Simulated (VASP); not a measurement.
# SrPt5 (P6/mmm) in VASP: a series of runs, part 2 of 2

VASP 6.6.1.

### 6 Relaxation of cell and atoms, PBEsol

This run uses another cell than the first one, of 18.35 Å³/atom.

File INCAR:

```
SYSTEM = SrPt5
PREC = Accurate ; ENCUT = 600
EDIFF = 1E-6 ; ISMEAR = 0
SIGMA = 0.1 ; LREAL = .FALSE.
LASPH = .TRUE. ; NELM = 100
ALGO = Fast ; ISIF = 3
LWAVE = .FALSE. ; LCHARG = .FALSE.
GGA = PS ; IBRION = 2
NSW = 100 ; EDIFFG = -0.005
LUSENCCL = .FALSE.
```

File KPOINTS:

```
regular mesh
0
G
  12 12 8
  0 0 0
```

File POSCAR:

```
SrPt5
1.0
    5.3970003879      0.0000000000      0.0000000000
   -2.6985001939      4.6739394401      0.0000000000
    0.0000000000      0.0000000000      4.3640000000
Sr Pt
1 5
Direct
    0.0000000000      0.0000000000      0.0000000000
    0.5000000000      0.0000000000      0.5000000000
    0.5000000000      0.5000000000      0.5000000000
    0.0000000000      0.5000000000      0.5000000000
    0.3333333333      0.6666666667      0.0000000000
    0.6666666667      0.3333333333      0.0000000000
```

Potentials or basis: VASP PAW PBE potentials, release 64 (Sr_sv, Pt).

Run with:

```sh
$ cat potpaw_PBE.64/Sr_sv/POTCAR potpaw_PBE.64/Pt/POTCAR > POTCAR
$ mpirun -np 1 vasp_std > vasp.out
```

OUTCAR:

```text
SYSTEM = SrPt5
   PREC = Accurate
   ENCUT = 600
   EDIFF = 1E-6
   ISMEAR = 0
   LREAL = .FALSE.
   LASPH = .TRUE.
   NELM = 100
   ISIF = 3
   GGA = PS
   IBRION = 2
   NSW = 100
   EDIFFG = -0.005

 ion  position               nearest neighbor table
   1  0.000  0.000  0.000-   5 3.12   6 3.12   5 3.12   6 3.12   6 3.12   5 3.12   4 3.47   4 3.47
                             4 3.47   4 3.47   3 3.47   3 3.47   3 3.47   3 3.47   2 3.47   2 3.47
   2  0.500  0.000  0.500-   5 2.68   6 2.68   5 2.68   6 2.68   3 2.70   3 2.70   4 2.70   4 2.70
                             1 3.47   1 3.47   1 3.47   1 3.47
   3  0.500  0.500  0.500-   5 2.68   6 2.68   5 2.68   6 2.68   2 2.70   2 2.70   4 2.70   4 2.70
                             1 3.47   1 3.47   1 3.47   1 3.47
   4  0.000  0.500  0.500-   5 2.68   6 2.68   5 2.68   6 2.68   2 2.70   2 2.70   3 2.70   3 2.70
                             1 3.47   1 3.47   1 3.47   1 3.47
   5  0.333  0.667  0.000-   2 2.68   2 2.68   4 2.68   4 2.68   3 2.68   3 2.68   6 3.12   1 3.12
[... 370 lines left out ...]

 val. band max:        7.9304556093   @ k =   0.0833   0.0833   0.0000
 cond. band min:       7.9354575677   @ k =   0.1667   0.0833   0.1250
 fundamental gap:      0.0050019583
 Fermi energy:         7.9305555515

 k-point     1 :       0.0000    0.0000    0.0000
  band No.  band energies     occupation
      1     -26.0589      2.00000
      2      -8.2270      2.00000
      3      -8.2270      2.00000
      4      -8.1647      2.00000
      5      -1.3250      2.00000
      6       1.3593      2.00000
[... 925 lines left out ...]
     35      12.5669      0.00000
     36      12.5741      0.00000

 [... further k-points ...]

------------------------ aborting loop because EDIFF is reached ----------------------------------------

  FORCE on cell =-STRESS in cart. coord.  units (eV):
  Direction    XX          YY          ZZ          XY          YZ          ZX
  --------------------------------------------------------------------------------------
  -------------------------------------------------------------------------------------
  Total       -0.0098653     -0.0098653     -0.0094816     -0.0000000      0.0000000      0.0000000
  in kB       -0.1438657     -0.1438657     -0.1382694     -0.0000000      0.0000000      0.0000000
  external PRESSURE =      -0.1420003 kB  Pullay stress =       0.0000000 kB
[... 21 lines left out ...]
  FREE ENERGIE OF THE ION-ELECTRON SYSTEM (eV)
  ---------------------------------------------------
  free  energy   TOTEN  =       -39.6719897123 eV

  energy  without entropy=      -39.6488710811  energy(sigma->0) =      -39.66043040

 reached required accuracy - stopping structural energy minimisation
```

CONTCAR:

```text
SrPt5
    1.000000000000000
     5.4031967620599604    0.0000000000000661    0.0000000000000000
    -2.7015983809798656    4.6793056575336536   -0.0000000000000000
     0.0000000000000000   -0.0000000000000000    4.3454273789035378
  Sr              Pt
     1     5
Direct
     0.0000000000000000    0.0000000000000000    1.0000000000000000
     0.5000000000000000    0.0000000000000000    0.5000000000000000
     0.5000000000000000    0.5000000000000000    0.5000000000000000
     0.0000000000000000    0.5000000000000000    0.5000000000000000
     0.3333333332999970    0.6666666667000030    0.0000000000000000
     0.6666666667000030    0.3333333332999970    0.0000000000000000

  0.00000000E+00  0.00000000E+00  0.00000000E+00
  0.00000000E+00  0.00000000E+00  0.00000000E+00
  0.00000000E+00  0.00000000E+00  0.00000000E+00
  0.00000000E+00  0.00000000E+00  0.00000000E+00
  0.00000000E+00  0.00000000E+00  0.00000000E+00
  0.00000000E+00  0.00000000E+00  0.00000000E+00
```

Wall time 27 min (1 × NVIDIA H100 80GB with 1 thread of AMD EPYC 7R13 (Zen 3), shared host); peak memory 1.6 GiB.

Results:

- Free energy: -39.6720 eV
- Relaxed volume: 18.31 Å³/atom
- Relaxed cell: a = 5.403 Å, b = 5.403 Å, c = 4.345 Å, α = 90.00°, β = 90.00°, γ = 120.00°
- Space group after relaxing (to 0.1 Å): P6/mmm (No. 191)
- Energy gained by relaxing: 0.3 meV/atom
- Ionic steps: 5
- Pressure after relaxing: 0.0 GPa
- Band gap on the k mesh: zero (bands 30 and 31 overlap by 1.21 eV)

The path:
```tsv
step	energy change (eV)	largest force (eV/Å)	pressure (GPa)	volume (Å³)
1	0.0000	0.0000	-0.58	110.08
2	0.0020	0.0000	1.38	109.03
3	-0.0013	0.0000	0.23	109.69
4	-0.0018	0.0000	-0.04	109.90
5	-0.0018	0.0000	-0.01	109.87
```

Final structure:
```yaml
crystal:
  lattice:
    - [5.40320, 0.00000, 0.00000]
    - [-2.70160, 4.67931, 0.00000]
    - [0.00000, 0.00000, 4.34543]
  atoms:
    - { symbol: Sr, position: [0.00000, 0.00000, 0.00000] }
    - { symbol: Pt, position: [0.50000, 0.00000, 0.50000] }
    - { symbol: Pt, position: [0.50000, 0.50000, 0.50000] }
    - { symbol: Pt, position: [0.00000, 0.50000, 0.50000] }
    - { symbol: Pt, position: [0.33333, 0.66667, 0.00000] }
    - { symbol: Pt, position: [0.66667, 0.33333, 0.00000] }
```

Caveat: the PAW data sets were made with another functional, which shifts forces and pressure a little; spin-orbit coupling is left out, which moves the levels of the heavy elements.

### 7 Summary

```tsv
task	cell	gap on the mesh (eV)	pressure (GPa)
relaxation of shape and atoms at fixed volume	relaxed from a = 5.146, b = 5.146, c = 4.217 Å, angles 90.0, 90.0, 120.0°, 6 atoms	none	32.2
relaxation of shape and atoms at fixed volume	relaxed from a = 5.213, b = 5.213, c = 4.249 Å, angles 90.0, 90.0, 120.0°, 6 atoms	none	21.7
relaxation of shape and atoms at fixed volume	relaxed from a = 5.280, b = 5.280, c = 4.278 Å, angles 90.0, 90.0, 120.0°, 6 atoms	none	13.1
relaxation of shape and atoms at fixed volume	relaxed from a = 5.347, b = 5.347, c = 4.305 Å, angles 90.0, 90.0, 120.0°, 6 atoms	none	5.9
relaxation of cell and atoms	relaxed from a = 5.397, b = 5.397, c = 4.364 Å, angles 90.0, 90.0, 120.0°, 6 atoms	none	0.0
```

Alike in all rows: level PBEsol; potentials or basis VASP PAW PBE potentials, release 64 (Sr_sv, Pt); no spin polarisation; k mesh 12 × 12 × 8; cutoff (eV) 600; smearing gaussian 0.1 eV.

Caveats: the PAW data sets were made with another functional, which shifts forces and pressure a little; spin-orbit coupling is left out, which moves the levels of the heavy elements.

Total energies depend on the potentials used, so only differences within one code and one set of settings carry meaning.
